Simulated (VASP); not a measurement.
# Cs: electronic free energy of the static lattice less the lowest against volume, fitted and tested on a withheld row

System: Cs, 1 Cs in the cell, space group Im-3m. From the study “Cs under strain”.

Method: PBE; plane waves and PAW (Cs_sv) (VASP 6.6.1). Settings shared by all rows: PAW datasets (Cs_sv), PAW release PBE 64, 5×5×5 k-mesh, ENCUT 400 eV, ISMEAR -1, SIGMA 0.05 eV. The k-sampling is coarse for a metal, so the Fermi level, pressures and the shape of the cell carry errors.

Each row is one run; the cell is scaled evenly and the fractional positions agree within 0.0002.

The table, with one value held back:

```csv
volume (Å³/atom),electronic free energy of the static lattice less the lowest (meV/atom)
102.73,11.48
107.19,4.79
111.66,?
116.12,0.00
120.59,1.04
```

**Question.** What electronic free energy of the static lattice less the lowest should the row at volume = 111.66 Å³/atom hold? Fit a suitable law to the other rows.

**Law.** Energy against volume follows the Birch–Murnaghan form, which is a polynomial in the Eulerian strain: second order (which fixes B′ at 4), a parabola in t = (V/111.66)^(−2/3) − 1. In symbols, E = c0 + c1 t + c2 t², with electronic free energy of the static lattice less the lowest in meV/atom.

**Fit.** Least squares on 4 rows gives c0 = 1.1228, c1 = 85.7074 and c2 = 1675.39.

```csv
volume (Å³/atom),t,computed,fit,computed − fit
102.73,0.057143,11.48,11.491,-0.011
107.19,0.027611,4.79,4.767,0.023
116.12,-0.025772,0.00,0.027,-0.027
120.59,-0.049999,1.04,1.026,0.014
```

The slope vanishes at t = -0.02558, so the minimum lies at V = 111.66 × (1 + t)^(−3/2) = 116.1 Å³/atom. There B = V d²E/dV² = (4/9)(1 + t)² (d²E/dt²) / V = 1.95 GPa.

**Prediction.** At volume = 111.66 Å³/atom, t = 0, so the law predicts 1.123 meV/atom. The computed value is 1.12 meV/atom, within one unit of its last digit of the prediction. The row lies between fitted rows, so this is an interpolation.

Measured cost of this study's runs, whether or not they are used above (VASP, SCF and bands, PBE, Cs, 1 atom, k-mesh 5×5×5, cutoff 400 eV): 5 runs, 28 to 35 s each, on 2 MPI ranks of AMD EPYC 7R43 (Zen 3), shared host.

[Lines on the potential files, build, host, timing and source positions are cut from VASP's logs without a mark.]

[Logs are printed without paths, hosts, clocks, repeated set-up lines and the standing remarks that a program may print on its own settings, such as how far it seeks lower states.]

[Hosts, paths, dates, database ids (printed as entryN), source tags and the programs' standing remarks are cut or masked in the printed files.]

[A measured line is paired with the nearest computed mode of its activity, which favours agreement.]

[In band tables of VASP the shares of atoms and orbitals are scaled to a sum of 1 inside the atoms' spheres.]
